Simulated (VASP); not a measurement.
# Zr6Al2Fe in VASP: single point with r2SCAN

Aim: the single point of Zr6Al2Fe with r2SCAN.

All numbers are computed with VASP 6.6.1; they aren't measurements. Logs are shortened: lines on timing, memory, paths and dates and some standing lists are left out, and cuts for length are marked.

## 1. The cell of the first run

The typed cell holds 9 atoms: a = 7.858 Å, b = 7.858 Å, c = 3.334 Å, α = 90.00°, β = 90.00°, γ = 120.00°.

## 2. Single point, r2SCAN

File POSCAR:

```
Zr6Al2Fe
1.0
    7.8578880000      0.0000000000      0.0000000000
   -3.9289440000      6.8051330000      0.0000000000
    0.0000000000      0.0000000000      3.3336520000
Zr Al Fe
6 2 1
Direct
    0.2531000000      0.0000000000      0.5000000000
    0.7469000000      0.7469000000      0.5000000000
    0.0000000000      0.2531000000      0.5000000000
    0.6035000000      0.0000000000      0.0000000000
    0.3965000000      0.3965000000      0.0000000000
    0.0000000000      0.6035000000      0.0000000000
    0.3333000000      0.6667000000      0.5000000000
    0.6667000000      0.3333000000      0.5000000000
    0.0000000000      0.0000000000      0.0000000000
```

File INCAR.step1:

```
SYSTEM = Zr6Al2Fe
ALGO = Normal
EDIFF = 1E-4
ENCUT = 520
GGA = PE
ISMEAR = 0
LASPH = .True.
LCHARG = .False.
LREAL = .False.
LWAVE = .True.
NBANDS = 53
NELM = 80
PREC = Accurate
SIGMA = 0.0322
```

File INCAR.step2:

```
SYSTEM = Zr6Al2Fe
ALGO = Normal
EDIFF = 1E-7
ENCUT = 520
ISIF = 2
ISMEAR = 0
ISTART = 1
LASPH = .True.
LCHARG = .False.
LMIXTAU = .True.
LREAL = .False.
LWAVE = .False.
METAGGA = R2SCAN
NBANDS = 53
NELM = 80
PREC = Accurate
SIGMA = 0.0322
```

File KPOINTS:

```
k-points
0
Gamma
  3 3 5
  0 0 0
```

Potentials or basis: VASP PAW PBE potentials, release 64 (Zr_sv, Al, Fe).

The run is started by

```bash
cat potpaw_PBE.64/Zr_sv/POTCAR potpaw_PBE.64/Al/POTCAR potpaw_PBE.64/Fe/POTCAR > POTCAR
cp INCAR.step1 INCAR
mpirun -np 1 vasp_std > vasp.out
cp INCAR.step2 INCAR
mpirun -np 1 vasp_std > vasp.out
```

OUTCAR:

```text
SYSTEM = Zr6Al2Fe
   EDIFF = 1E-7
   ENCUT = 520
   ISIF = 2
   ISMEAR = 0
   ISTART = 1
   LASPH = .True.
   LREAL = .False.
   METAGGA = R2SCAN
   NELM = 80
   PREC = Accurate

 ion  position               nearest neighbor table
   1  0.253  0.000  0.500-   9 2.59   9 2.59   7 2.98   8 2.98   5 3.20   5 3.20   6 3.20   6 3.20
                             4 3.22   4 3.22   3 3.44   2 3.44
   2  0.747  0.747  0.500-   9 2.59   9 2.59   7 2.99   8 2.99   6 3.20   6 3.20   4 3.20   4 3.20
                             5 3.22   5 3.22   1 3.44   3 3.44
   3  0.000  0.253  0.500-   9 2.59   9 2.59   8 2.98   7 2.98   5 3.20   5 3.20   4 3.20   4 3.20
                             6 3.22   6 3.22   1 3.44   2 3.44
   4  0.603  0.000  0.000-   8 2.93   8 2.93   7 2.93   7 2.93   9 3.12   3 3.20   3 3.20   2 3.20
                             2 3.20   1 3.22   1 3.22
   5  0.397  0.397  0.000-   8 2.93   8 2.93   7 2.93   7 2.93   9 3.12   3 3.20   3 3.20   1 3.20
                             1 3.20   2 3.22   2 3.22
   6  0.000  0.603  0.000-   7 2.93   7 2.93   8 2.93   8 2.93   9 3.12   2 3.20   2 3.20   1 3.20
                             1 3.20   3 3.22   3 3.22
   7  0.333  0.667  0.500-   6 2.93   6 2.93   4 2.93   4 2.93   5 2.93   5 2.93   1 2.98   3 2.98
                             2 2.99
   8  0.667  0.333  0.500-   4 2.93   4 2.93   6 2.93   6 2.93   5 2.93   5 2.93   3 2.98   1 2.98
                             2 2.99
   9  0.000  0.000  0.000-   1 2.59   1 2.59   3 2.59   2 2.59   2 2.59   3 2.59   4 3.12   6 3.12
                             5 3.12

  LATTYP: Found a hexagonal cell.
 ALAT       =     7.8578880000
 C/A-ratio  =     0.4242427482

  Lattice vectors:

 A1 = (   7.8578880000,   0.0000000000,   0.0000000000)
 A2 = (  -3.9289440000,   6.8051330000,   0.0000000000)
 A3 = (   0.0000000000,   0.0000000000,   3.3336520000)

Analysis of symmetry for initial positions (statically):
=====================================================================
 Subroutine PRICEL returns:
 Original cell was already a primitive cell.

 Routine SETGRP: Setting up the symmetry group for a
 hexagonal supercell.

 Subroutine GETGRP returns: Found  4 space group operations
 (whereof  4 operations were pure point group operations)
 out of a pool of 24 trial point group operations.

The static configuration has the point symmetry C_2v.

Analysis of symmetry for dynamics (positions and initial velocities):
=====================================================================
 Subroutine PRICEL returns:
 Original cell was already a primitive cell.

 Routine SETGRP: Setting up the symmetry group for a
 hexagonal supercell.

 Subroutine GETGRP returns: Found  4 space group operations
 (whereof  4 operations were pure point group operations)
 out of a pool of 24 trial point group operations.
[... 115 lines left out ...]
   EMIN   =  10.00;   EMAX   =-10.00  energy-range for DOS
   EFERMI =   0.00;   METHOD = LEGACY
   ISMEAR =     0;   SIGMA  =   0.03  broadening in eV -4-tet -1-fermi 0-gaus
   EFERMI_NEDOS =   21; number of points for ismear=-14 and -15
   IALGO  =     38    algorithm
   IMIX   =      4    mixing-type and parameters
     AMIX     =   0.40;   BMIX     =  1.00
     AMIX_MAG =   1.60;   BMIX_MAG =  1.00
  volume/ion in A,a.u.               =      19.81       133.66
  Fermi-wavevector in a.u.,A,eV,Ry     =   1.283966  2.426343 22.430127  1.648568
  Thomas-Fermi vector in A             =   2.416187
   LORBIT       =      0    0 simple, 1 ext, 2 COOP (PROOUT), +10 PAW based schemes
   METAGGA = R2SCAN    functional components
   LHFCALC =     F    Hartree Fock is set to
   AEXX    =    0.0000 exact exchange contribution
   IVDW    =     0    specifies the selected vdW correction
   LEPSILON=     F    determine dielectric tensor
   LRPA    =     F    only Hartree local field effects (RPA)
 non-spin polarized calculation
 Gauss-broadening in eV      SIGMA  =   0.03
  energy-cutoff  :      520.00
  volume of cell :      178.26
 maximum number of plane-waves:      4830
 NGX is ok and might be reduce to    60
   NGX = 29   NGY = 29   NGZ = 13

 number of electron      85.9999994 magnetization

 Free energy of the ion-electron system (eV)
  ---------------------------------------------------
  ext. energy  EPLUGINS =         0.00000000
  ---------------------------------------------------
  free energy    TOTEN  =      -166.65301117 eV

  energy without entropy =     -166.64520425  energy(sigma->0) =     -166.64910771

 E-fermi :   8.5563     XC(G=0): -12.0545

 val. band max:        8.5407433027   @ k =  -0.3333   0.3333   0.4000
 cond. band min:       8.5859640990   @ k =  -0.3333   0.3333   0.4000
 fundamental gap:      0.0452207963
 Fermi energy:         8.5563221160

 k-point     1 :       0.0000    0.0000    0.0000
  band No.  band energies     occupation
      1     -41.6541      2.00000
      2     -41.6247      2.00000
      3     -41.6243      2.00000
      4     -41.4303      2.00000
      5     -41.4301      2.00000
      6     -41.4202      2.00000
[... 661 lines left out ...]
     52      10.5443      0.00000
     53      11.2329      0.00000

------------------------ aborting loop because EDIFF is reached ----------------------------------------

  FORCE on cell =-STRESS in cart. coord.  units (eV):
  Direction    XX          YY          ZZ          XY          YZ          ZX
  --------------------------------------------------------------------------------------
  -------------------------------------------------------------------------------------
  Total        1.8896915      1.8910445      1.0093940      0.0011706      0.0000000      0.0000000
  in kB       16.9839528     16.9961135      9.0721159      0.0105212      0.0000000      0.0000000
  external PRESSURE =      14.3507274 kB  Pullay stress =       0.0000000 kB

 VOLUME and BASIS-vectors are now :
 -----------------------------------------------------------------------------
  energy-cutoff  :      520.00
  volume of cell :      178.26
      direct lattice vectors                 reciprocal lattice vectors
     7.857888000  0.000000000  0.000000000     0.127260658  0.073473950  0.000000000
    -3.928944000  6.805133000  0.000000000     0.000000000  0.146947899  0.000000000
     0.000000000  0.000000000  3.333652000     0.000000000  0.000000000  0.299971323

 POSITION                                       TOTAL-FORCE (eV/Angst)
 -----------------------------------------------------------------------------------
      1.98883      0.00000      1.66683        -0.323128      0.000633      0.000000
      2.93453      5.08275      1.66683         0.161094      0.279022      0.000000
     -0.99442      1.72238      1.66683         0.162112     -0.279521      0.000000
      4.74224      0.00000      0.00000        -0.024990     -0.000852      0.000000
      1.55783      2.69824      0.00000         0.013331      0.023090      0.000000
     -2.37112      4.10690      0.00000         0.011757     -0.022068      0.000000
     -0.00039      4.53698      1.66683         0.003379     -0.001825      0.000000
      3.92934      2.26815      1.66683        -0.003270      0.002013      0.000000
      0.00000      0.00000      0.00000        -0.000284     -0.000492      0.000000
 -----------------------------------------------------------------------------------
    total drift:                                0.000036      0.000072     -0.000000

  FREE ENERGIE OF THE ION-ELECTRON SYSTEM (eV)
  ---------------------------------------------------
  free  energy   TOTEN  =      -166.6530111746 eV

  energy  without entropy=     -166.6452042455  energy(sigma->0) =     -166.64910771
```

OUTCAR.step1:

```text
SYSTEM = Zr6Al2Fe
   EDIFF = 1E-4
   ENCUT = 520
   GGA = PE
   ISMEAR = 0
   LASPH = .True.
   LREAL = .False.
   NELM = 80
[... 914 lines left out ...]
     -0.00039      4.53698      1.66683         0.004059     -0.001976      0.000000
      3.92934      2.26815      1.66683        -0.003740      0.002527      0.000000
      0.00000      0.00000      0.00000        -0.000509     -0.000881      0.000000
 -----------------------------------------------------------------------------------
    total drift:                               -0.000080     -0.000128     -0.000000

  FREE ENERGIE OF THE ION-ELECTRON SYSTEM (eV)
  ---------------------------------------------------
  free  energy   TOTEN  =       -69.5476869178 eV

  energy  without entropy=      -69.5364417766  energy(sigma->0) =      -69.54206435
```

OSZICAR.step1:

```text
N       E                     dE             d eps       ncg     rms          rms(c)
DAV:   1     0.101348928328E+04    0.10135E+04   -0.41873E+04  1272   0.162E+03
DAV:   2     0.377792609235E+02   -0.97571E+03   -0.95387E+03  1382   0.487E+02
DAV:   3    -0.619632266875E+02   -0.99742E+02   -0.96120E+02  1936   0.134E+02
DAV:   4    -0.729761422146E+02   -0.11013E+02   -0.10869E+02  2072   0.392E+01
DAV:   5    -0.739710760946E+02   -0.99493E+00   -0.99342E+00  2056   0.101E+01    0.314E+01
DAV:   6    -0.768068225386E+02   -0.28357E+01   -0.53978E+01  1668   0.524E+01    0.274E+01
DAV:   7    -0.754676905656E+02    0.13391E+01   -0.62919E+01  2131   0.572E+01    0.316E+01
DAV:   8    -0.699441092510E+02    0.55236E+01   -0.31378E+01  1681   0.249E+01    0.885E+00
DAV:   9    -0.696341877220E+02    0.30992E+00   -0.34101E+00  2022   0.858E+00    0.426E+00
DAV:  10    -0.696657278662E+02   -0.31540E-01   -0.84582E-01  1707   0.561E+00    0.463E+00
DAV:  11    -0.695807117212E+02    0.85016E-01   -0.11273E-01  1795   0.256E+00    0.264E+00
DAV:  12    -0.695528517721E+02    0.27860E-01   -0.78216E-02  1824   0.174E+00    0.887E-01
DAV:  13    -0.695496759464E+02    0.31758E-02   -0.16753E-02  1896   0.635E-01    0.547E-01
DAV:  14    -0.695478282058E+02    0.18477E-02   -0.11423E-02  1715   0.791E-01    0.187E-01
DAV:  15    -0.695476859334E+02    0.14227E-03   -0.10042E-03  1464   0.233E-01    0.543E-02
DAV:  16    -0.695476869178E+02   -0.98436E-06   -0.77138E-05   872   0.697E-02
   1 F= -.69547687E+02 E0= -.69542064E+02  d E =-.112451E-01
```

Wall time 10 min (1 thread of Intel Xeon Platinum 8259CL at 2.50GHz (Skylake/Cascade Lake), shared host); peak memory 0.4 GiB.

What came out:

```yaml
Free_energy: -166.6530 eV
Pressure: 1.4 GPa
Largest_force: 0.323 eV/Å
Band_gap_on_the_k_mesh: zero (band 43 reaches 9.66 eV, above the bottom of band 44 at 8.16 eV)
```

Forces in eV/Å, atoms in the order of the input:
```
Zr  -0.323  0.001  0.000
Zr   0.161  0.279  0.000
Zr   0.162 -0.280  0.000
Zr  -0.025 -0.001  0.000
Zr   0.013  0.023  0.000
Zr   0.012 -0.022  0.000
Al   0.003 -0.002  0.000
Al  -0.003  0.002  0.000
Fe   0.000  0.000  0.000
```

Stress tensor (GPa, compression positive):
```
1.70 0.00 0.00
0.00 1.70 0.00
0.00 0.00 0.91
```

Levels at points of the mesh, in eV from the Fermi level:
| k point | band 40 | band 41 | band 42 | band 43 | band 44 | band 45 | band 46 | band 47 |
| --- | --- | --- | --- | --- | --- | --- | --- | --- |
| (0.00, 0.00, 0.00) | -0.13 | -0.13 | 0.85 | 0.91 | 1.15 | 1.15 | 1.35 | 1.49 |

Caveat: the k points lie up to 0.38 Å⁻¹ apart; the PAW data sets were made with another functional, which shifts forces and pressure a little. Spin polarisation is off, so any magnetic state and its effect on volume and gap are missing.
